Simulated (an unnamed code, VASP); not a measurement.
## SnS2 (Berndtite-2T): VASP beside the unnamed code

Wanted: the spread between two codes on one cell, functional and k mesh. The cell is taken from a series of runs on this material, whose earlier steps may have relaxed, scaled, displaced or heated it; both programs get it as it stands.

Program: the unnamed code. Level of theory: plane waves, with VASP 6.6.1 beside it; PBEsol with D3(BJ). Results are calculated unless marked as measured.

## Step 1: Set-up

The structure is trigonal, space group P-3m1 (No. 164). The conventional cell has a = 3.641 Å, b = 3.641 Å, c = 5.749 Å, α = 90.00°, β = 90.00°, γ = 120.00°. S has 3 Sn at 2.57 Å nearest. Nearest to Sn lie 6 S at 2.57 Å. Farther neighbours and most contacts between anions are not listed.

Coordinates:

```cif
data_structure
_symmetry_space_group_name_H-M 'P-3m1'
_symmetry_Int_Tables_number 164
_cell_length_a 3.6409
_cell_length_b 3.6409
_cell_length_c 5.7495
_cell_angle_alpha 90.000
_cell_angle_beta 90.000
_cell_angle_gamma 120.000
_cell_volume 66.00
loop_
_atom_site_label
_atom_site_type_symbol
_atom_site_symmetry_multiplicity
_atom_site_Wyckoff_symbol
_atom_site_fract_x
_atom_site_fract_y
_atom_site_fract_z
_atom_site_occupancy
S1 S 2 d 0.33333 0.66667 0.25640 1
Sn1 Sn 1 a 0.00000 0.00000 0.00000 1
```

## Step 2: VASP: zone-centre phonons, PBEsol with D3(BJ)

Second derivatives magnify differences that forces hide, and they need a tight electronic threshold.

Lines of VASP's logs that name or quote its potential files are left out.

Input file INCAR:

```
SYSTEM = SnS2
PREC = Accurate
ENCUT = 500
EDIFF = 1E-08
NELM = 120
ISMEAR = 0
SIGMA = 0.01
LREAL = .FALSE.
ALGO = Normal
GGA = PS
IVDW = 12
NBANDS = 19
LORBIT = 11
LWAVE = .FALSE.
LCHARG = .FALSE.
ISIF = 2
IBRION = 6
NFREE = 2
POTIM = 0.015
NSW = 1
LASPH = .TRUE.
GGA_COMPAT = .FALSE.
EFERMI = MIDGAP
KPAR = 2
```

Input file POSCAR:

```
SnS2
1.0
    3.6408516506      0.0000000000      0.0000000000
   -1.8204258253      3.1530700208      0.0000000000
    0.0000000000      0.0000000000      5.7494523506
S Sn
2 1
Direct
    0.3333333333      0.6666666667      0.2563995536
    0.6666666667      0.3333333333      0.7436004464
    0.0000000000      0.0000000000      0.0000000000
```

Input file KPOINTS:

```
Automatic mesh
0
Gamma
12 12 8
0 0 0
```

PAW data sets: S and Sn_d (PBE family, release 64).

Started as:

```bash
$ mpirun -np 2 vasp_std
```

Numbers of over 12 decimals in the logs are rounded to 6 here.

The log of the run:

```text
[banner, memory and clock lines left out]
running    2 mpi-ranks, on    1 nodes
 distrk:  each k-point on    1 cores,    2 groups
 distr:  one band on    1 cores,    1 groups

 POSCAR found type information on POSCAR S Sn
 POSCAR found :  2 types and       3 ions
|                                                                             |
|               ----> ADVICE to this user running VASP <----                  |
|                                                                             |
|     You enforced a specific xc type in the INCAR file but a different       |
|     [... a line on the potential file left out ...]
|     I HOPE YOU KNOW WHAT YOU ARE DOING!                                     |
|                                                                             |

 LDA part: xc-table for (Slater+PW92), standard interpolation
 POSCAR, INCAR and KPOINTS ok, starting setup
 FFT: planning ... GRIDC
 FFT: planning ... GRID_SOFT
 FFT: planning ... GRID
 WAVECAR not read
 entering main loop
       N       E                     dE             d eps       ncg     rms          rms(c)
DAV:   1     0.205777057365E+03    0.20578E+03   -0.12310E+04  5132   0.160E+03
DAV:   2     0.967089926688E+01   -0.19611E+03   -0.18936E+03  5360   0.405E+02
DAV:   3    -0.138027632195E+02   -0.23474E+02   -0.22765E+02  6095   0.120E+02
DAV:   4    -0.146871563488E+02   -0.88439E+00   -0.88200E+00  6093   0.240E+01
DAV:   5    -0.147110337420E+02   -0.23877E-01   -0.23874E-01  7119   0.410E+00    0.876E+00
DAV:   6    -0.142964854890E+02    0.41455E+00   -0.83039E-01  7623   0.109E+01    0.607E+00
DAV:   7    -0.142631059978E+02    0.33379E-01   -0.26101E-01  6538   0.367E+00    0.160E+00
DAV:   8    -0.142600316155E+02    0.30744E-02   -0.26984E-02  6720   0.166E+00    0.633E-01
DAV:   9    -0.142600034380E+02    0.28177E-04   -0.21181E-03  5618   0.352E-01    0.148E-01
DAV:  10    -0.142599987139E+02    0.47241E-05   -0.28693E-04  6690   0.114E-01    0.727E-02
DAV:  11    -0.142600186462E+02   -0.19932E-04   -0.35014E-05  5473   0.367E-02    0.124E-02
DAV:  12    -0.142600200186E+02   -0.13724E-05   -0.20893E-06  6430   0.106E-02    0.118E-02
DAV:  13    -0.142600208284E+02   -0.80971E-06   -0.14074E-06  5403   0.827E-03    0.233E-03
DAV:  14    -0.142600208316E+02   -0.32833E-08   -0.74941E-08  6437   0.181E-03
   1 F= -.15140340E+02 E0= -.15140340E+02  d E =0.000000E+00
[... from here on, the cycles between the ionic steps are left out ...]
   2 F= -.15139873E+02 E0= -.15139873E+02  d E =0.000000E+00
   3 F= -.15139873E+02 E0= -.15139873E+02  d E =0.000000E+00
   4 F= -.15139223E+02 E0= -.15139223E+02  d E =0.000000E+00
   5 F= -.15139219E+02 E0= -.15139219E+02  d E =0.000000E+00
   6 F= -.15139618E+02 E0= -.15139618E+02  d E =0.000000E+00
   7 F= -.15139618E+02 E0= -.15139618E+02  d E =0.000000E+00
   8 F= -.15138385E+02 E0= -.15138385E+02  d E =0.000000E+00
 Finite differences progress:
  Degree of freedom:   4/  4
  Displacement:        1/  2
  Total:               7/  8
 bond charge predicted
       N       E                     dE             d eps       ncg     rms          rms(c)
DAV:   1    -0.142463514384E+02    0.11716E-01   -0.43467E+00  6519   0.119E+01    0.596E-01
DAV:   2    -0.142581786021E+02   -0.11827E-01   -0.13823E-01  7219   0.268E+00    0.237E-01
DAV:   3    -0.142581993376E+02   -0.20735E-04   -0.28689E-03  6067   0.459E-01    0.100E-01
DAV:   4    -0.142581057952E+02    0.93542E-04   -0.19769E-04  7163   0.104E-01    0.575E-02
DAV:   5    -0.142580656846E+02    0.40111E-04   -0.10228E-04  5869   0.773E-02    0.303E-02
DAV:   6    -0.142580665809E+02   -0.89624E-06   -0.19014E-05  6699   0.302E-02    0.226E-02
DAV:   7    -0.142580668808E+02   -0.29996E-06   -0.45330E-06  5443   0.128E-02    0.413E-03
DAV:   8    -0.142580669607E+02   -0.79898E-07   -0.47229E-07  6026   0.615E-03    0.327E-03
DAV:   9    -0.142580669768E+02   -0.16108E-07   -0.30763E-08  5715   0.126E-03    0.236E-03
DAV:  10    -0.142580669904E+02   -0.13581E-07   -0.15550E-08  3400   0.672E-04    0.135E-04
DAV:  11    -0.142580669945E+02   -0.40895E-08   -0.31024E-09  2783   0.403E-04
   9 F= -.15138385E+02 E0= -.15138385E+02  d E =0.000000E+00
 Finite differences progress:
  Degree of freedom:   4/  4
  Displacement:        2/  2
  Total:               8/  8
```

Hardware: 2 MPI ranks of Intel Xeon 6975P-C (Granite Rapids), shared host.

Parts of OUTCAR (step 2):

```text
ion  position               nearest neighbor table
   1  0.333  0.667  0.256-   3 2.57   3 2.57   3 2.57
   2  0.667  0.333  0.744-   3 2.57   3 2.57   3 2.57
   3  0.000  0.000  0.000-   1 2.57   2 2.57   1 2.57   2 2.57   2 2.57   1 2.57

  LATTYP: Found a hexagonal cell.
 ALAT       =     3.6408516506
 C/A-ratio  =     1.5791504028

 Subroutine GETGRP returns: Found 12 space group operations
 (whereof 12 operations were pure point group operations)

The static configuration has the point symmetry D_3d.

 Found    131 irreducible k-points:

   k-points           NKPTS =    131   k-points in BZ     NKDIM =    131   number of bands    NBANDS=     19

   dimension x,y,z NGX =    28 NGY =   28 NGZ =   42
   dimension x,y,z NGXF=    56 NGYF=   56 NGZF=   84

   ENCUT  =  500.0 eV  36.75 Ry    6.06 a.u.   6.64  6.64 10.48*2*pi/ulx,y,z

   NELECT =      26.0000    total number of electrons

 k-points in reciprocal lattice and weights: Automatic mesh
   0.00000000  0.00000000  0.00000000       0.001
   0.08333333 -0.00000000  0.00000000       0.005
   0.16666667 -0.00000000  0.00000000       0.005
   0.25000000 -0.00000000  0.00000000       0.005
   0.33333333 -0.00000000  0.00000000       0.005
   0.41666667 -0.00000000  0.00000000       0.005
   0.50000000 -0.00000000  0.00000000       0.003
   0.08333333  0.08333333  0.00000000       0.005
   0.16666667  0.08333333  0.00000000       0.010
[...]
0.33333333  0.25000000  0.50000000       0.010
   0.33333333  0.33333333  0.50000000       0.002

 Edisp (eV)   -0.88032

 average (electrostatic) potential at core
       1 -85.5006       2 -85.5849       3-101.2453

 E-fermi :   5.6898

 k-point     1 :       0.0000    0.0000    0.0000
  band No.  band energies     occupation
    ...
      9       4.3071      2.00000
     10       4.3071      2.00000
     11       4.5832      2.00000
     12       4.5832      2.00000
     13       5.0800      2.00000
     14       6.8162      0.00000
     15       8.4823      0.00000
     16      10.3584      0.00000
     17      10.3584      0.00000
     18      13.9555      0.00000
    ...

 k-point     2 :       0.0833   -0.0000    0.0000
  band No.  band energies     occupation
    ...
      9       3.5517      2.00000
     10       3.9920      2.00000
     11       4.2897      2.00000
     12       4.7517      2.00000
     13       5.0884      2.00000
     14       7.3094      0.00000
     15       8.8998      0.00000
     16      10.1264      0.00000
     17      10.5015      0.00000
     18      13.7555      0.00000
    ...

 k-point     3 :       0.1667   -0.0000    0.0000
  band No.  band energies     occupation
    ...
      9       2.3611      2.00000
     10       3.5108      2.00000
     11       3.5194      2.00000
     12       4.8537      2.00000
     13       5.0199      2.00000
     14       7.8301      0.00000
     15       9.3316      0.00000
     16      10.3593      0.00000
     17      10.8121      0.00000
     18      12.7341      0.00000
    ...

 Edisp (eV)   -0.88032

  Total      -0.52205    -0.52205    -0.51462     0.00000     0.00000     0.00000
  in kB     -12.67253   -12.67253   -12.49214     0.00000     0.00000     0.00000
  external pressure =      -12.61 kB  Pullay stress =        0.00 kB

  energy-cutoff  :      500.00
  volume of cell :       66.00
      direct lattice vectors                 reciprocal lattice vectors
     3.640851651  0.000000000  0.000000000     0.274661012  0.158575609  0.000000000
    -1.820425825  3.153070021  0.000000000     0.000000000  0.317151219  0.000000000
     0.000000000  0.000000000  5.749452351     0.000000000  0.000000000  0.173929609

 POSITION                                       TOTAL-FORCE (eV/Angst)
 -----------------------------------------------------------------------------------
     -0.00000      2.10205      1.47416         0.000000     -0.000000     -0.130424
      1.82043      1.05102      4.27530        -0.000000      0.000000     -0.131804
      0.00000      0.00000     -0.01500        -0.000000      0.000000      0.262228
 -----------------------------------------------------------------------------------
    total drift:                                0.000000      0.000000     -0.000361

  FREE ENERGIE OF THE ION-ELECTRON SYSTEM (eV)
  ---------------------------------------------------
  free  energy   TOTEN  =       -15.1383852231 eV

  energy  without entropy=      -15.1383852231  energy(sigma->0) =      -15.13838522

 Eigenvectors and eigenvalues of the dynamical matrix
 ----------------------------------------------------

   1 f  =   10.133293 THz    63.669357 2PiTHz  338.010268 cm-1    41.907913 meV
             X         Y         Z           dx          dy          dz
     -0.000000  2.102047  1.474157     0.000000   -0.000000   -0.569867
      1.820426  1.051023  4.275295     0.000000   -0.000000   -0.569867
      0.000000  0.000000  0.000000     0.000000    0.000000    0.592033

   2 f  =    9.255454 THz    58.153732 2PiTHz  308.728710 cm-1    38.277464 meV
             X         Y         Z           dx          dy          dz
     -0.000000  2.102047  1.474157    -0.000000    0.000000    0.707107
      1.820426  1.051023  4.275295     0.000000    0.000000   -0.707107
      0.000000  0.000000  0.000000    -0.000000   -0.000000    0.000000

   3 f  =    6.269134 THz    39.390130 2PiTHz  209.115799 cm-1    25.927043 meV
             X         Y         Z           dx          dy          dz
     -0.000000  2.102047  1.474157     0.707107   -0.000000   -0.000000
      1.820426  1.051023  4.275295    -0.707107    0.000000    0.000000
      0.000000  0.000000  0.000000    -0.000000   -0.000000    0.000000

   4 f  =    6.269134 THz    39.390130 2PiTHz  209.115799 cm-1    25.927043 meV
             X         Y         Z           dx          dy          dz
     -0.000000  2.102047  1.474157    -0.000000    0.707107    0.000000
      1.820426  1.051023  4.275295    -0.000000   -0.707107   -0.000000
      0.000000  0.000000  0.000000     0.000000   -0.000000    0.000000

   5 f  =    6.149961 THz    38.641344 2PiTHz  205.140614 cm-1    25.434183 meV
             X         Y         Z           dx          dy          dz
     -0.000000  2.102047  1.474157     0.569314    0.000000   -0.000000
      1.820426  1.051023  4.275295     0.569314   -0.000000   -0.000000
      0.000000  0.000000  0.000000    -0.593097   -0.000000    0.000000

   6 f  =    6.149961 THz    38.641344 2PiTHz  205.140614 cm-1    25.434183 meV
             X         Y         Z           dx          dy          dz
     -0.000000  2.102047  1.474157    -0.000000    0.569314    0.000000
      1.820426  1.051023  4.275295    -0.000000    0.569314    0.000000
      0.000000  0.000000  0.000000    -0.000000   -0.593097    0.000000

   7 f/i=    0.002634 THz     0.016551 2PiTHz    0.087866 cm-1     0.010894 meV
             X         Y         Z           dx          dy          dz
     -0.000000  2.102047  1.474157     0.000000   -0.000000    0.418630
      1.820426  1.051023  4.275295     0.000000   -0.000000    0.418630
      0.000000  0.000000  0.000000     0.000000   -0.000000    0.805914

   8 f/i=    0.006526 THz     0.041001 2PiTHz    0.217669 cm-1     0.026988 meV
             X         Y         Z           dx          dy          dz
     -0.000000  2.102047  1.474157     0.026020   -0.418575   -0.000000
      1.820426  1.051023  4.275295     0.026020   -0.418575   -0.000000
      0.000000  0.000000  0.000000     0.049954   -0.803580   -0.000000

   9 f/i=    0.006526 THz     0.041001 2PiTHz    0.217669 cm-1     0.026988 meV
             X         Y         Z           dx          dy          dz
     -0.000000  2.102047  1.474157     0.418575    0.026020    0.000000
      1.820426  1.051023  4.275295     0.418575    0.026020    0.000000
      0.000000  0.000000  0.000000     0.803580    0.049954    0.000000

 ELASTIC MODULI CONTR FROM IONIC RELAXATION (kBar)
 Direction    XX          YY          ZZ          XY          YZ          ZX
 --------------------------------------------------------------------------------
 XX        -195.4926   -184.5226   -432.3418     -0.0000     43.9502      0.0000
 YY        -184.5226   -195.4926   -432.3418     -0.0000    -43.9502      0.0000
 ZZ        -432.3418   -432.3418   -983.7471     -0.0000      0.0000      0.0000
 XY          -0.0000     -0.0000     -0.0000     -5.4850      0.0000     43.9502
 YZ          43.9502    -43.9502      0.0000      0.0000   -352.1652     -0.0000
 ZX           0.0000      0.0000      0.0000     43.9502     -0.0000   -352.1652
 --------------------------------------------------------------------------------

 total charge
# of ion       s       p       d       tot
------------------------------------------
    1        1.362   2.314   0.000   3.676
    2        1.362   2.314   0.000   3.676
    3        1.023   1.064  10.151  12.239
--------------------------------------------------
tot          3.746   5.693  10.151  19.590

[... 3 further parts left out ...]
```

CONTCAR:

```
SnS2
   1.00000000000000
     3.6408516506000002    0.0000000000000000    0.0000000000000000
    -1.8204258253000001    3.1530700208000000    0.0000000000000000
     0.0000000000000000    0.0000000000000000    5.7494523506000004
  S               Sn
     2     1
Direct
     0.3333333332999970    0.6666666667000030    0.2563995535999979
     0.6666666667000030    0.3333333332999970    0.7436004464000021
     0.0000000000000000    0.0000000000000000   -0.0026089441368159
```

Levels, forces or a CONTCAR printed for this step are those of its last displaced cell, not of the structure at rest.

(Part 1 of 2 ends here.)

[Lines on the potential files, build, host, timing and source positions are cut from VASP's logs without a mark.]

[Logs are printed without paths, hosts, clocks, repeated set-up lines and the standing remarks that a program may print on its own settings, such as how far it seeks lower states.]

[Hosts, paths, dates, database ids (printed as entryN), source tags and the programs' standing remarks are cut or masked in the printed files.]

[VASP runs that did not converge can be left out without a line of their own.]
